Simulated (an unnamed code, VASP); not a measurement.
# Cross-check of BaS between VASP and the unnamed code

Aim: how closely do two programs agree when they are given the same cell, functional and k mesh? The cell comes out of the VASP series on this material, whose earlier steps may have relaxed, scaled or displaced it; both programs get it as it stands.

Main program and level: unnamed code; plane waves, with VASP 6.6.1 beside it; relaxation of cell and atoms at LDA.

## 1. Set-up

The structure is cubic, space group Fm-3m (No. 225). Conventional cell: a = 6.303 Å, b = 6.303 Å, c = 6.303 Å, α = 90.00°, β = 90.00°, γ = 90.00°. Ba has 6 S at 3.15 Å nearest. S has 6 Ba at 3.15 Å nearest. Farther neighbours and most contacts between anions are not listed.

Structure file:

```cif
data_structure
_symmetry_space_group_name_H-M 'Fm-3m'
_symmetry_Int_Tables_number 225
_cell_length_a 6.3028
_cell_length_b 6.3028
_cell_length_c 6.3028
_cell_angle_alpha 90.000
_cell_angle_beta 90.000
_cell_angle_gamma 90.000
_cell_volume 250.38
loop_
_atom_site_label
_atom_site_type_symbol
_atom_site_symmetry_multiplicity
_atom_site_Wyckoff_symbol
_atom_site_fract_x
_atom_site_fract_y
_atom_site_fract_z
_atom_site_occupancy
Ba1 Ba 4 a 0.00000 0.00000 0.00000 1
S1 S 4 b 0.50000 0.00000 0.00000 1
```

## 2. VASP: relaxation of cell and atoms, LDA

The relaxed volume is the usual yardstick between codes: its relative difference is about their pressure difference at one cell divided by the bulk modulus.

Lines of VASP's logs that name or quote its potential files are left out.

Contents of INCAR:

```
SYSTEM = BaS
PREC = Accurate
ENCUT = 500
EDIFF = 1E-07
NELM = 100
ISMEAR = 0
SIGMA = 0.03
LREAL = .FALSE.
ALGO = Normal
GGA = CA
NBANDS = 14
LORBIT = 11
LWAVE = .FALSE.
LCHARG = .FALSE.
KPAR = 4
IBRION = 2
NSW = 50
ISIF = 3
EDIFFG = -0.002
```

Contents of POSCAR:

```
BaS
1.0
    0.0000000000      3.1514116079      3.1514116079
    3.1514116079      0.0000000000      3.1514116079
    3.1514116079      3.1514116079      0.0000000000
Ba S
1 1
Direct
    0.0000000000      0.0000000000      0.0000000000
    0.5000000000      0.5000000000      0.5000000000
```

Contents of KPOINTS:

```
Automatic mesh
0
Gamma
6 6 6
0 0 0
```

The projector-augmented-wave data sets are Ba_sv and S (LDA family, release 64).

Launch:

```sh
> mpirun -np 4 vasp_std
```

Numbers of over 12 decimals in the logs are rounded to 6 here.

Log:

```text
[banner, memory and clock lines left out]
running    4 mpi-ranks, on    1 nodes
 distrk:  each k-point on    1 cores,    4 groups
 distr:  one band on    1 cores,    1 groups

 POSCAR found type information on POSCAR BaS
 POSCAR found :  2 types and       2 ions
 LDA part: xc-table for (Slater(with rela. corr.)+CA(PZ))
 , standard interpolation
 POSCAR, INCAR and KPOINTS ok, starting setup
 FFT: planning ... GRIDC
 FFT: planning ... GRID_SOFT
 FFT: planning ... GRID
 WAVECAR not read
 entering main loop
       N       E                     dE             d eps       ncg     rms          rms(c)
DAV:   1     0.790878679819E+02    0.79088E+02   -0.70111E+03   448   0.987E+02
DAV:   2    -0.732117697717E+01   -0.86409E+02   -0.79096E+02   626   0.175E+02
DAV:   3    -0.115839452780E+02   -0.42628E+01   -0.42265E+01   600   0.407E+01
DAV:   4    -0.116911326114E+02   -0.10719E+00   -0.10716E+00   592   0.651E+00
DAV:   5    -0.116923117247E+02   -0.11791E-02   -0.11791E-02   620   0.559E-01    0.513E+00
DAV:   6    -0.112022890518E+02    0.49002E+00   -0.75968E-01   532   0.515E+00    0.359E+00
DAV:   7    -0.111796499178E+02    0.22639E-01   -0.16355E-01   570   0.218E+00    0.199E+00
DAV:   8    -0.111753322086E+02    0.43177E-02   -0.21662E-02   496   0.879E-01    0.185E-01
DAV:   9    -0.111743344328E+02    0.99778E-03   -0.33660E-03   538   0.353E-01    0.130E-01
DAV:  10    -0.111745025511E+02   -0.16812E-03   -0.29132E-04   490   0.126E-01    0.324E-02
DAV:  11    -0.111744780072E+02    0.24544E-04   -0.81614E-05   538   0.537E-02    0.139E-02
DAV:  12    -0.111744788717E+02   -0.86452E-06   -0.68584E-06   516   0.155E-02    0.105E-02
DAV:  13    -0.111744789374E+02   -0.65726E-07   -0.55081E-07   526   0.506E-03
   1 F= -.11174479E+02 E0= -.11174479E+02  d E =-.111745E+02
 curvature:   0.00 expect dE= 0.000E+00 dE for cont linesearch  0.000E+00
 trial: gam= 0.00000 g(F)=  0.440E-64 g(S)=  0.891E-07 ort = 0.000E+00 (trialstep = 0.100E+01)
 search vector abs. value=  0.892E-07
 reached required accuracy - stopping structural energy minimisation
```

Hardware: 4 MPI ranks of AMD EPYC 7R43 (Zen 3), shared host.

OUTCAR, selected parts (step 2):

```text
ion  position               nearest neighbor table
   1  0.000  0.000  0.000-   2 3.15   2 3.15   2 3.15   2 3.15   2 3.15   2 3.15
   2  0.500  0.500  0.500-   1 3.15   1 3.15   1 3.15   1 3.15   1 3.15   1 3.15

  LATTYP: Found a face centered cubic cell.
 ALAT       =     6.3028232158

 Subroutine GETGRP returns: Found 48 space group operations
 (whereof 48 operations were pure point group operations)

The static configuration has the point symmetry O_h .

 Found     16 irreducible k-points:

   k-points           NKPTS =     16   k-points in BZ     NKDIM =     16   number of bands    NBANDS=     14

   dimension x,y,z NGX =    36 NGY =   36 NGZ =   36
   dimension x,y,z NGXF=    72 NGYF=   72 NGZF=   72

   ENCUT  =  500.0 eV  36.75 Ry    6.06 a.u.   8.13  8.13  8.13*2*pi/ulx,y,z

   NELECT =      16.0000    total number of electrons

 k-points in reciprocal lattice and weights: Automatic mesh
   0.00000000  0.00000000  0.00000000       0.005
   0.16666667  0.00000000  0.00000000       0.037
   0.33333333  0.00000000  0.00000000       0.037
   0.50000000  0.00000000  0.00000000       0.019
   0.16666667  0.16666667  0.00000000       0.028
   0.33333333  0.16666667  0.00000000       0.111
   0.50000000  0.16666667  0.00000000       0.111
  -0.33333333  0.16666667  0.00000000       0.111
  -0.16666667  0.16666667  0.00000000       0.056
[...]
-0.33333333  0.33333333  0.16666667       0.111
  -0.33333333  0.50000000  0.16666667       0.056

 average (electrostatic) potential at core
       1 -35.7087       2 -88.1593

 E-fermi :   1.6690

 k-point     1 :       0.0000    0.0000    0.0000
  band No.  band energies     occupation
    ...
      4      -9.4916      2.00000
      5      -8.9203      2.00000
      6       1.4580      2.00000
      7       1.4580      2.00000
      8       1.4580      2.00000
      9       4.9673      0.00000
     10       5.1587      0.00000
     11       5.1587      0.00000
     12       5.1587      0.00000
     13       6.1876      0.00000
    ...

 k-point     2 :       0.1667    0.0000    0.0000
  band No.  band energies     occupation
    ...
      4      -9.5031      2.00000
      5      -8.3212      2.00000
      6       0.7382      2.00000
      7       1.0732      2.00000
      8       1.0732      2.00000
      9       5.2041      0.00000
     10       5.5923      0.00000
     11       5.5923      0.00000
     12       6.0000      0.00000
     13       7.0291      0.00000
    ...

 k-point     3 :       0.3333    0.0000    0.0000
  band No.  band energies     occupation
    ...
      4      -9.5259      2.00000
      5      -7.7017      2.00000
      6      -0.2520      2.00000
      7       0.4954      2.00000
      8       0.4954      2.00000
      9       5.7909      0.00000
     10       6.7498      0.00000
     11       6.7498      0.00000
     12       7.5041      0.00000
     13       8.9008      0.00000
    ...

  Total        0.0011094      0.0011094      0.0011094     -0.0000000     -0.0000000      0.0000000
  in kB        0.0283950      0.0283950      0.0283950     -0.0000000     -0.0000000      0.0000000
  external PRESSURE =       0.0283950 kB  Pullay stress =       0.0000000 kB

  energy-cutoff  :      500.00
  volume of cell :       62.60
      direct lattice vectors                 reciprocal lattice vectors
     0.000000000  3.151411608  3.151411608    -0.158659059  0.158659059  0.158659059
     3.151411608  0.000000000  3.151411608     0.158659059 -0.158659059  0.158659059
     3.151411608  3.151411608  0.000000000     0.158659059  0.158659059 -0.158659059

 POSITION                                       TOTAL-FORCE (eV/Angst)
 -----------------------------------------------------------------------------------
      0.00000      0.00000      0.00000         0.000000     -0.000000      0.000000
      3.15141      3.15141      3.15141        -0.000000      0.000000     -0.000000
 -----------------------------------------------------------------------------------
    total drift:                                0.000000      0.000000      0.000000

  FREE ENERGIE OF THE ION-ELECTRON SYSTEM (eV)
  ---------------------------------------------------
  free  energy   TOTEN  =       -11.1744789374 eV

  energy  without entropy=      -11.1744789374  energy(sigma->0) =      -11.17447894

 reached required accuracy - stopping structural energy minimisation

 total charge
# of ion       s       p       d       tot
------------------------------------------
    1        2.012   5.607   0.308   7.927
    2        1.323   2.420   0.000   3.743
--------------------------------------------------
tot          3.335   8.028   0.308  11.671

[... 3 further parts left out ...]
```

CONTCAR:

```
BaS
   1.00000000000000
     0.0000000000000000    3.1514116079000001    3.1514116079000001
     3.1514116079000001    0.0000000000000000    3.1514116079000001
     3.1514116079000001    3.1514116079000001    0.0000000000000000
  Ba              S
     1     1
Direct
     0.0000000000000000    0.0000000000000000    0.0000000000000000
     0.5000000000000000    0.5000000000000000    0.5000000000000000
```

## 3. The unnamed code: relaxation of cell and atoms, LDA

The unnamed code runs on its default PAW (the set named soft_2) files.

The same cell, functional (in two slightly different forms), mesh and smearing now go to the unnamed code, which takes its cutoff from its data sets.

Contents of input.yaml:

```yaml
crystal:
  lattice:
    - [0.0, 3.1514116079, 3.1514116079]
    - [3.1514116079, 0.0, 3.1514116079]
    - [3.1514116079, 3.1514116079, 0.0]
  atoms:
    - { symbol: Ba, position: [0.0, 0.0, 0.0] }
    - { symbol: S, position: [0.5, 0.5, 0.5] }
hamiltonian:
  xc: lda
  pseudopotentials: { kind: paw }
kpoints:
  mp_grid: { grid: [6, 6, 6] }
scf:
  occupations: { method: gaussian, width: 0.03 }
relax:
  f_tol: 0.01
  max_steps: 60
  cell: { stress_tol: 0.05 }
output:
  forces: true
  stress: true
```

Launch:

```sh
> dft run input.yaml --threads 4 --pin off --max-ram 9216MiB --backend cpu --events-out ev --progress --plain --runs-dir out
```

Log:

```text
Engine: dft, aarch64-unknown-linux-gnu
Pseudopotentials: kind: paw
Pseudopotential: Ba, paw, valence charge 10, recommended cutoff 420 eV (normal), Ba.paw
Pseudopotential: S, paw, valence charge 6, recommended cutoff 420 eV (normal), S.paw
Functional definition: SPW92
  exchange = slater_x
  correlation = pw_c
Crystal: 2 atoms, lattice volume = 62.596 Å³
Basis set: ecut = 420 eV, 1243 PW (Γ)
Bands: 12, of which v1, the nominal top of the filled ones, is band 8 counted from 1 (7 counted from 0)
Symmetry: 48 space group operations
Space group: Fm-3m (ITA 225), of the structure as read, at distance tolerance 4.0e-5 Å
k-points: 16 of 216
Non-local potential: Ba, projectors of the file, l = 0: 3, l = 1: 2, l = 2: 2, l = 3: 2
Non-local potential: S, projectors of the file, l = 0: 2, l = 1: 2, l = 2: 2
PAW form: soft (Blöchl's): semilocal exchange-correlation on the pseudo side does not see the compensation charge
PAW frozen core: Ba, regenerated for the run's functional, and the local potential with it (the file was generated under x = pbe(κ = 0.804, μ = 0.219515), c = pbe(β = 0.066725))
PAW frozen core: S, regenerated for the run's functional, and the local potential with it (the file was generated under x = pbe(κ = 0.804, μ = 0.219515), c = pbe(β = 0.066725))
PAW one-centre angular grid: Ba, 194 points (default); XC on 64 Gauss nodes
PAW one-centre angular grid: S, 110 points (default); XC on 64 Gauss nodes
Initial density: superposition of atomic densities (neutral atoms: chi_scale 0, normalization atom), corrected by the library's trained network
Initial wavefunctions: pseudopotential atomic-orbital guess
Functional: x = slater, c = lda
SCF iter   1: F=—  HF=-6653.466224 eV  |F-HF|=—  |Δ(HF+E_count)|=         —  Δρ=5.42e-3  dr2=3.05e-2  ethr=1.77e-3  ⟨swp⟩=9.4  Hψ=1578  notcnv=0
preconditioner: auto → none  [insulator: Δε(μ)=1.805 eV  Ē_g=11.833 eV  σ=0.030 eV  W_gap=1.00  n_scr=14 (ndim 8)  ℏωp=17.6 eV  f_vac=0.000  D(μ)=0.00/eV (n_scr^D=0)  ε∞_Penn≈3.2]
SCF iter   2: F=—  HF=-6653.457732 eV  |F-HF|=—  |Δ(HF+E_count)|=   8.49e-3  Δρ=2.65e-3  dr2=3.78e-3  ethr=1.91e-4  ⟨swp⟩=3.1  Hψ=492  notcnv=0
SCF iter   3: F=—  HF=-6653.456628 eV  |F-HF|=—  |Δ(HF+E_count)|=   1.10e-3  Δρ=1.17e-3  dr2=5.81e-4  ethr=2.36e-5  ⟨swp⟩=2.0  Hψ=292  notcnv=0
SCF iter   4: F=—  HF=-6653.456495 eV  |F-HF|=—  |Δ(HF+E_count)|=   1.33e-4  Δρ=2.64e-4  dr2=2.22e-5  ethr=3.63e-6  ⟨swp⟩=1.0  Hψ=192  notcnv=0
SCF iter   5: F=—  HF=-6653.456490 eV  |F-HF|=—  |Δ(HF+E_count)|=   5.87e-6  Δρ=3.87e-5  dr2=4.83e-7  ethr=1.39e-7  ⟨swp⟩=1.9  Hψ=261  notcnv=0
SCF iter   6: F=-6653.456490 eV  HF=-6653.456490 eV  |F-HF|=2.95e-8  |Δ(HF+E_count)|=   8.13e-8  Δρ=6.25e-6  dr2=4.38e-8  ethr=6.25e-10  ⟨swp⟩=5.0  Hψ=732  notcnv=0
SCF 1 converged in 6 iterations: F = -6653.456490 eV  dr2 = 4.38e-8
  greatest PAW one-centre occupation: 0.956 electrons in one spin orbital (limit 2), on the Ba atom at site 0 (counted from 0), in its partial waves of l = 0
relax step   1: F+E_penalty+E_count = -6653.45648952 eV  Δ(F+E_penalty+E_count) = +0.000e0 eV  max|allowed force component| = 2.432e-30 eV/Å  Δτ_max = 0.0000 Å  P = -0.735 GPa  Ω = 62.596 Å³  (6 SCF iters, dr2 threshold 1.00e-7 eV, accepted)
[...]
relax step   2: F+E_penalty+E_count = -6653.45826137 eV  Δ(F+E_penalty+E_count) = -1.772e-3 eV  max|allowed force component| = 1.972e-30 eV/Å  Δτ_max = 0.0000 Å  P = +0.339 GPa  Ω = 61.263 Å³  energy of the carried Pulay correction = +3.555e-5 eV  (5 SCF iters, dr2 threshold 2.00e-7 eV, accepted)
[...]
relax step   3: F+E_penalty+E_count = -6653.45867448 eV  Δ(F+E_penalty+E_count) = -4.131e-4 eV  max|allowed force component| = 1.874e-30 eV/Å  Δτ_max = 0.0000 Å  P = -0.009 GPa  Ω = 61.678 Å³  energy of the carried Pulay correction = +2.442e-5 eV  (4 SCF iters, dr2 threshold 2.00e-7 eV, accepted)
[...]
relax step   4: F+E_penalty+E_count = -6653.45865148 eV  Δ(F+E_penalty+E_count) = +2.300e-5 eV  max|allowed force component| = 1.693e-30 eV/Å  Δτ_max = 0.0000 Å  P = -0.009 GPa  Ω = 61.678 Å³  stress off target by 9.09e-3 GPa  SCF on the basis re-selected at this cell (its energy is not comparable with the rows above)  (6 SCF iters)
basis re-selected at this cell: Δ(F+E_penalty+E_count) = +2.300e-5 eV, ΔP = -0.000 GPa vs the last step (what re-selecting the basis moved, of the pressure what is left beyond the Pulay correction that the steps carried, after the strain that the cell walked since its last selection, with what the two solves' SCF thresholds leave and, on support functions, any second-order correction that the steps lacked; it is no m [...]
SCF converged after 6 iterations
Free energy (F): -6653.458651 eV
Harris-Foulkes:  -6653.458651 eV  (|F-HF|=3.64e-12)
Internal energy: -6653.458651 eV  (E = F + TS)
E sigma→0 (E₀):  -6653.458651 eV
Fermi energy:    7.026344 eV
--- Per-component energies (eV) ---
  E_band       = -45.553878
  E_kinetic    = 277.888775
  E_local      = -384.947347  (includes V_loc(G=0)·N_el)
  E_nonlocal   = 89.445077
  E_hartree    = 120.962247
  E_xc         = -264.773992
  E_vxc        = -225.682917  (∫ρ·V_xc dr)
  E_paw        = -5626.554293  (= ΣΔE_a)
  E_vpaw       = -44.181948  (= ΣTr[D̂ρ^β])
  E_aug_tail   = -0.000001  (compensation charges beyond the density's cutoff)
  E_ewald      = -865.914831
  E_core_change = 0.435713  (= ΣΔE_core)
  E_smearing   = -0.000000  (= −TS)
  E_closure    = 0.000000  (closes the sum)
  Σ components = -6653.458651   (vs F -6653.458651, Δ=0.00e0)
--- Forces (eV/Å), atoms counted from 1 ---
  atom   1  Ba    -0.00000000     0.00000000    -0.00000000
  atom   2  S      0.00000000    -0.00000000    -0.00000000
  max |Σ_I F_I| component: 2.45e-30 eV/Å
--- Stress (GPa, compression-positive) ---
       -0.009087      -0.000000      -0.000000
       -0.000000      -0.009087      -0.000000
       -0.000000      -0.000000      -0.009087
  P = ⅓ Tr σ = -0.0091 GPa (-0.091 kbar)
--- Relaxed structure (3 steps of the walk, 3 accepted, 1 SCFs on fresh bases) ---
  F+E_penalty+E_count = -6653.45865148 eV   max|allowed force component| = 1.693e-30 eV/Å   (the final SCF, on the basis selected at the relaxed cell)
  cell:  # Å, volume = 61.6777 Å³
    - [0, 3.135928, 3.135928]
    - [3.135928, 0, 3.135928]
    - [3.135928, 3.135928, 0]
  atoms:
    - { symbol: Ba, position: [0, 0, 0] }
    - { symbol: S, position: [0.5, 0.5, 0.5] }
```

Elapsed: 1.3 s, on 4 threads of Arm Neoverse V1, shared host; peak memory 0.32 GiB; 3.8 s of CPU time.

## 4. Side by side

Known differences besides the PAW data sets themselves: the two LDA forms differ slightly; both relaxations stop at a tolerance, which leaves soft axes loose, and VASP keeps its plane-wave basis; the cutoff is 420 eV in the unnamed code and 500 eV in VASP; the unnamed code makes its cores anew for this functional, VASP keeps those of its LDA data sets; the unnamed code adds a Pulay correction to the stress that steers its cell, VASP none. Total energies have different zeros and are not compared.

Both answers:

| quantity | unnamed code | VASP | difference |
| --- | --- | --- | --- |
| volume (Å³) | 61.68 | 62.60 | -1.47 % |
| edge a after relaxation, in the typed setting (Å) | 4.435 | 4.457 | -0.49 % |

The walks stopped with -0.01 GPa left in the unnamed code and 0.00 GPa in VASP; each walk ends within a tolerance, so the volume difference is uncertain by about these residues over the bulk modulus, most in soft cells.

A further unnamed-code single point at VASP's end cell gives -0.74 GPa where VASP has 0.00 GPa.

## 5. Results

```
difference in volume (relaxation of cell and atoms, LDA) : -1.5 %
```

**Reading.** The difference in volume is -1.5 % (relaxation of cell and atoms, LDA), beyond the 1.2 % picked in this series as the mark of a large difference, as far as the stopping tolerances let one tell. A pressure difference of -0.74 GPa at VASP's end cell goes with -1.5 % of volume. How closely two codes agree says nothing of how well the functional describes the real material.

[Lines on the potential files, build, host, timing and source positions are cut from VASP's logs without a mark.]

[Logs are printed without paths, hosts, clocks, repeated set-up lines and the standing remarks that a program may print on its own settings, such as how far it seeks lower states.]

[Hosts, paths, dates, database ids (printed as entryN), source tags and the programs' standing remarks are cut or masked in the printed files.]
